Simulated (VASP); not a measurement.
# CaC2 (P-1) in VASP: single point with PBEsol

Aim: the single point of CaC2 with PBEsol.

All numbers are computed with VASP 6.6.1; they aren't measurements. Logs are shortened: lines on timing, memory, paths and dates and some standing lists are left out, and cuts for length are marked.

**1. The cell of the first run**

The typed cell holds 3 atoms: a = 3.924 Å, b = 4.094 Å, c = 4.235 Å, α = 122.24°, β = 110.49°, γ = 93.69°.

**2. Single point, PBEsol (strained and its atoms moved)**

Contents of INCAR:

```
SYSTEM = CaC2
ALGO = Normal
EDIFF = 1E-6
ENCUT = 520
GGA = PS
ISIF = 2
ISMEAR = 0
LASPH = .TRUE.
LCHARG = .FALSE.
LREAL = .FALSE.
LWAVE = .FALSE.
NBANDS = 16
NELM = 100
PREC = Accurate
SIGMA = 0.02
```

Contents of KPOINTS:

```
k-points
0
G
  10 10 10
  0 0 0
```

Contents of POSCAR:

```
CaC2
1.0
   -1.8466065638      2.1949923279      2.6782187336
    1.9319419406     -2.2697143852      2.8066697262
    2.0880007733      2.4569281888     -2.7463368567
Ca C
1 2
Direct
    0.0000000000      0.0000000000      0.0000000000
    0.3637264411      0.4811104975      0.8474747186
    0.6362735589      0.5188895025      0.1525252814
```

Potentials or basis: VASP PAW PBE potentials, release 64 (Ca_sv, C).

Command:

```bash
> cat potpaw_PBE.64/Ca_sv/POTCAR potpaw_PBE.64/C/POTCAR > POTCAR
> mpirun -np 1 vasp_std > vasp.out
```

OUTCAR:

```text
SYSTEM = CaC2
   EDIFF = 1E-6
   ENCUT = 520
   GGA = PS
   ISIF = 2
   ISMEAR = 0
   LASPH = .TRUE.
   LREAL = .FALSE.
   NELM = 100
   PREC = Accurate

 ion  position               nearest neighbor table
   1  0.000  0.000  0.000-   3 2.56   2 2.56
   2  0.364  0.481  0.847-   3 1.28   1 2.56
   3  0.636  0.519  0.153-   2 1.28   1 2.56

  LATTYP: Found a triclinic cell.
 ALAT       =     4.0940686370
 B/A-ratio  =     1.3400022411
 C/A-ratio  =     1.1379089799
 COS(alpha) =     0.0274132438
 COS(beta)  =     0.5391593290
 COS(gamma) =     0.7002900000

  Lattice vectors:

 A1 = (   1.9319419406,  -2.2697143852,   2.8066697262)
 A2 = (   0.0853353768,  -0.0747220573,   5.4848884598)
 A3 = (  -0.2413942095,  -4.6519205167,   0.0681181231)

Analysis of symmetry for initial positions (statically):
=====================================================================
 Subroutine PRICEL returns:
 Original cell was already a primitive cell.

 Routine SETGRP: Setting up the symmetry group for a
 triclinic supercell.

 Subroutine GETGRP returns: Found  2 space group operations
 (whereof  2 operations were pure point group operations)
 out of a pool of  2 trial point group operations.

The static configuration has the point symmetry S_2 .

Analysis of symmetry for dynamics (positions and initial velocities):
=====================================================================
 Subroutine PRICEL returns:
 Original cell was already a primitive cell.

 Routine SETGRP: Setting up the symmetry group for a
 triclinic supercell.

 Subroutine GETGRP returns: Found  2 space group operations
 (whereof  2 operations were pure point group operations)
 out of a pool of  2 trial point group operations.

The dynamic configuration has the point symmetry S_2 .

 Subroutine INISYM returns: Found  2 space group operations
 (whereof  2 operations are pure point group operations),
 and found     1 'primitive' translations

----------------------------------------------------------------------------------------

                                     Primitive cell

  volume of cell :      51.1377

  direct lattice vectors                    reciprocal lattice vectors
    -1.846606564  2.194992328  2.678218734    -0.012952977  0.218353337  0.185495323
     1.931941941 -2.269714385  2.806669726     0.246557322 -0.010182681  0.178344386
     2.088000773  2.456928189 -2.746336857     0.239342113  0.202531081 -0.000964616

  length of vectors
     3.924385647  4.094068637  4.235399566     0.286800408  0.304468258  0.313535351

  position of ions in fractional coordinates (direct lattice)
     0.000000000  0.000000000  0.000000000
     0.363726441  0.481110497  0.847474719
     0.636273559  0.518889503  0.152525281

  ion indices of the primitive-cell ions
   primitive index   ion index
                 1           1
                 2           2
                 3           3

----------------------------------------------------------------------------------------

 KPOINTS: k-points

Automatic generation of k-mesh.
 Grid dimensions read from file:
 generate k-points for:   10   10   10

 Generating k-lattice:

  Cartesian coordinates                     Fractional coordinates (reciprocal lattice)
    -0.001295298  0.021835334  0.018549532     0.100000000 -0.000000000  0.000000000
     0.024655732 -0.001018268  0.017834439     0.000000000  0.100000000  0.000000000
     0.023934211  0.020253108 -0.000096462    -0.000000000  0.000000000  0.100000000

  Length of vectors
     0.028680041  0.030446826  0.031353535

  Shift w.r.t. Gamma in fractional coordinates (k-lattice)
     0.000000000  0.000000000  0.000000000

 Subroutine IBZKPT returns following result:
 ===========================================

 Found    504 irreducible k-points:

 Following reciprocal coordinates:
            Coordinates               Weight
  0.000000  0.000000  0.000000      1.000000
  0.100000 -0.000000 -0.000000      2.000000
  0.200000 -0.000000 -0.000000      2.000000
  0.300000  0.000000 -0.000000      2.000000
  0.400000  0.000000 -0.000000      2.000000
  0.500000  0.000000  0.000000      1.000000
[... 16 lines left out ...]
 -0.400000  0.200000  0.000000      2.000000
 -0.300000  0.200000  0.000000      2.000000
 [... further k-points ...]
   k-points           NKPTS =    504   k-points in BZ     NKDIM =    504   number of bands    NBANDS=     16
   number of dos      NEDOS =    301   number of ions     NIONS =      3
   total plane-waves  NPLWV =  28800
   dimension x,y,z NGX =    30 NGY =   30 NGZ =   32
   dimension x,y,z NGXF=    60 NGYF=   60 NGZF=   64
   ions per type =               1   2
   NGX,Y,Z   is equivalent  to a cutoff of  12.71, 12.18, 12.56 a.u.
   NGXF,Y,Z  is equivalent  to a cutoff of  25.42, 24.36, 25.12 a.u.
 SYSTEM =  CaC2
   PREC   = accura    normal or accurate (medium, high low for compatibility)
   ISTART =      0    job   : 0-new  1-cont  2-samecut
   ICHARG =      2    charge: 1-file 2-atom 10-const
   ISPIN  =      1    spin polarized calculation?
   LNONCOLLINEAR =      F non collinear calculations
   LSORBIT =      F    spin-orbit coupling
   LASPH  =      T    aspherical Exc in radial PAW
   ENCUT  =  520.0 eV  38.22 Ry    6.18 a.u.   7.30  7.61  7.88*2*pi/ulx,y,z
   NELM   =    100;   NELMIN=  2; NELMDL= -5     # of ELM steps
   EDIFF  = 0.1E-05   stopping-criterion for ELM
   LREAL  =      F    real-space projection
   EDIFFG = 0.1E-04   stopping-criterion for IOM
   NSW    =      0    number of steps for IOM
   IBRION =     -1    ionic relax: 0-MD 1-quasi-New 2-CG
   NFREE  =      0    steps in history (QN), initial steepest desc. (CG)
   ISIF   =      2    stress and relaxation
   ISYM   =      2    0-nonsym 1-usesym 2-fastsym
   POTIM  = 0.5000    time-step for ionic-motion
   TEBEG  =    0.0;   TEEND  =   0.0 temperature during run
   PSTRESS=    0.0 pullay stress
   NELECT =      18.0000    total number of electrons
   NUPDOWN=      -1.0000    fix difference up-down
   EMIN   =  10.00;   EMAX   =-10.00  energy-range for DOS
   EFERMI =   0.00;   METHOD = LEGACY
   ISMEAR =     0;   SIGMA  =   0.02  broadening in eV -4-tet -1-fermi 0-gaus
   EFERMI_NEDOS =   21; number of points for ismear=-14 and -15
   IALGO  =     38    algorithm
   IMIX   =      4    mixing-type and parameters
     AMIX     =   0.40;   BMIX     =  1.00
     AMIX_MAG =   1.60;   BMIX_MAG =  1.00
  volume/ion in A,a.u.               =      17.05       115.03
  Fermi-wavevector in a.u.,A,eV,Ry     =   1.155895  2.184326 18.178666  1.336094
  Thomas-Fermi vector in A             =   2.292520
   LORBIT       =      0    0 simple, 1 ext, 2 COOP (PROOUT), +10 PAW based schemes
   GGA     = PS    functional components
   LHFCALC =     F    Hartree Fock is set to
   AEXX    =    0.0000 exact exchange contribution
   IVDW    =     0    specifies the selected vdW correction
   LEPSILON=     F    determine dielectric tensor
   LRPA    =     F    only Hartree local field effects (RPA)
 non-spin polarized calculation
 Gauss-broadening in eV      SIGMA  =   0.02
  energy-cutoff  :      520.00
  volume of cell :       51.14
 maximum number of plane-waves:      1392
 NGX is ok and might be reduce to    30
   NGX = 15   NGY = 15   NGZ = 15

 number of electron      18.0000002 magnetization

 Free energy of the ion-electron system (eV)
  ---------------------------------------------------
  ext. energy  EPLUGINS =         0.00000000
  ---------------------------------------------------
  free energy    TOTEN  =       -21.03374642 eV

  energy without entropy =      -21.03374642  energy(sigma->0) =      -21.03374642

 E-fermi :   1.0162     XC(G=0):  -9.2884

 val. band max:        0.9308021420   @ k =   0.2000  -0.2000   0.3000
 cond. band min:       2.8845455008   @ k =   0.5000   0.5000   0.0000
 fundamental gap:      1.9537433588
 Fermi energy:         1.0162175265

 k-point     1 :       0.0000    0.0000    0.0000
  band No.  band energies     occupation
      1     -37.9249      2.00000
      2     -19.0304      2.00000
      3     -19.0095      2.00000
      4     -18.9035      2.00000
      5     -11.5248      2.00000
      6      -1.5723      2.00000
[... 8 lines left out ...]
     15       9.7784      0.00000
     16      10.1909      0.00000

 k-point     2 :       0.1000   -0.0000   -0.0000
  band No.  band energies     occupation
      1     -37.9242      2.00000
      2     -19.0390      2.00000
      3     -19.0128      2.00000
      4     -18.9050      2.00000
      5     -11.4888      2.00000
      6      -2.1484      2.00000
[... 8 lines left out ...]
     15       9.6292      0.00000
     16      10.0019      0.00000

 k-point     3 :       0.2000   -0.0000   -0.0000
  band No.  band energies     occupation
      1     -37.9223      2.00000
      2     -19.0694      2.00000
      3     -19.0135      2.00000
      4     -18.9086      2.00000
      5     -11.3930      2.00000
      6      -2.7173      2.00000
[... 8 lines left out ...]
     15       9.1058      0.00000
     16       9.6929      0.00000

 k-point     4 :       0.3000    0.0000   -0.0000
  band No.  band energies     occupation
      1     -37.9199      2.00000
      2     -19.1094      2.00000
      3     -19.0114      2.00000
      4     -18.9130      2.00000
      5     -11.2716      2.00000
      6      -3.1950      2.00000
[... 8 lines left out ...]
     15       8.4965      0.00000
     16       9.3927      0.00000
[... 324 lines left out ...]
 k-point    22 :       0.5000    0.2000   -0.0000
  band No.  band energies     occupation
      1     -37.9156      2.00000
      2     -19.1339      2.00000
      3     -19.0243      2.00000
      4     -18.9414      2.00000
      5     -11.1622      2.00000
      6      -3.3064      2.00000
[... 8 lines left out ...]
     15       8.3807      0.00000
     16       8.9604      0.00000

 k-point    23 :      -0.4000    0.2000    0.0000
  band No.  band energies     occupation
      1     -37.9167      2.00000
      2     -19.1171      2.00000
      3     -19.0252      2.00000
      4     -18.9360      2.00000
      5     -11.2190      2.00000
      6      -3.1915      2.00000
[... 8 lines left out ...]
     15       8.6866      0.00000
     16       9.0107      0.00000

 k-point    24 :      -0.3000    0.2000    0.0000
  band No.  band energies     occupation
      1     -37.9186      2.00000
      2     -19.0868      2.00000
      3     -19.0268      2.00000
      4     -18.9329      2.00000
      5     -11.2962      2.00000
      6      -2.9483      2.00000
[... 8 lines left out ...]
     15       9.2629      0.00000
     16       9.3717      0.00000

 [... further k-points ...]
[... 5 lines left out ...]
  --------------------------------------------------------------------------------------
  -------------------------------------------------------------------------------------
  Total       -1.7747604     -1.3221059     -1.3434867     -1.0643546      0.2215267     -0.3342453
  in kB      -55.6043736    -41.4224205    -42.0922948    -33.3469077      6.9405722    -10.4721185
  external PRESSURE =     -46.3730297 kB  Pullay stress =       0.0000000 kB

 VOLUME and BASIS-vectors are now :
 -----------------------------------------------------------------------------
  energy-cutoff  :      520.00
  volume of cell :       51.14
      direct lattice vectors                 reciprocal lattice vectors
    -1.846606564  2.194992328  2.678218734    -0.012952977  0.218353337  0.185495323
     1.931941941 -2.269714385  2.806669726     0.246557322 -0.010182681  0.178344386
     2.088000773  2.456928189 -2.746336857     0.239342113  0.202531081 -0.000964616

 POSITION                                       TOTAL-FORCE (eV/Angst)
 -----------------------------------------------------------------------------------
      0.00000      0.00000      0.00000         0.000000     -0.000000     -0.000000
      2.02735      1.78858     -0.00299        -0.063057      1.389711      0.059434
      0.14599      0.59363      2.74155         0.063057     -1.389711     -0.059434
 -----------------------------------------------------------------------------------
    total drift:                                0.000000      0.000000     -0.000000

  FREE ENERGIE OF THE ION-ELECTRON SYSTEM (eV)
  ---------------------------------------------------
  free  energy   TOTEN  =       -21.0337464191 eV

  energy  without entropy=      -21.0337464191  energy(sigma->0) =      -21.03374642
```

It took 4.5 min on 1 thread of Intel Xeon Platinum 8488C (Sapphire Rapids), shared host; peak memory 0.5 GiB.

Results:

| Item | Value |
| --- | --- |
| Free energy | -21.0337 eV |
| Pressure | -4.6 GPa |
| Largest force | 1.392 eV/Å |
| Band gap on the k mesh | 1.95 eV (least direct gap 2.71 eV) |

Forces on the atoms (eV/Å):
```
Ca   0.000  0.000  0.000
C   -0.063  1.390  0.059
C    0.063 -1.390 -0.059
```

Levels at points of the mesh, in eV from the valence-band top:
| k point | band 7 | band 8 | band 9 | band 10 | band 11 | band 12 |
| --- | --- | --- | --- | --- | --- | --- |
| (0.00, 0.00, 0.00) | -2.45 | -0.82 | -0.66 | 2.38 | 3.01 | 4.84 |
| (0.50, 0.00, 0.00) | -1.95 | -1.54 | -0.15 | 4.04 | 5.49 | 5.49 |
| (0.00, 0.50, 0.00) | -3.04 | -1.37 | -1.20 | 4.39 | 5.72 | 6.11 |
| (0.50, 0.50, 0.00) | -1.77 | -1.48 | -0.76 | 1.95 | 3.71 | 6.54 |
| (0.00, 0.00, 0.50) | -1.55 | -1.26 | -0.44 | 2.38 | 3.54 | 6.26 |
| (0.50, 0.00, 0.50) | -3.02 | -1.58 | -1.13 | 4.34 | 5.76 | 6.27 |
| (0.00, 0.50, 0.50) | -1.82 | -1.44 | -0.19 | 4.11 | 5.48 | 5.64 |
| (0.50, 0.50, 0.50) | -2.44 | -1.44 | -1.35 | 3.43 | 4.68 | 5.93 |

Caveat: the cell differs from its parent crystal (strained and its atoms moved); the cell stands under tension; the PAW data sets were made with another functional, which shifts forces and pressure a little.
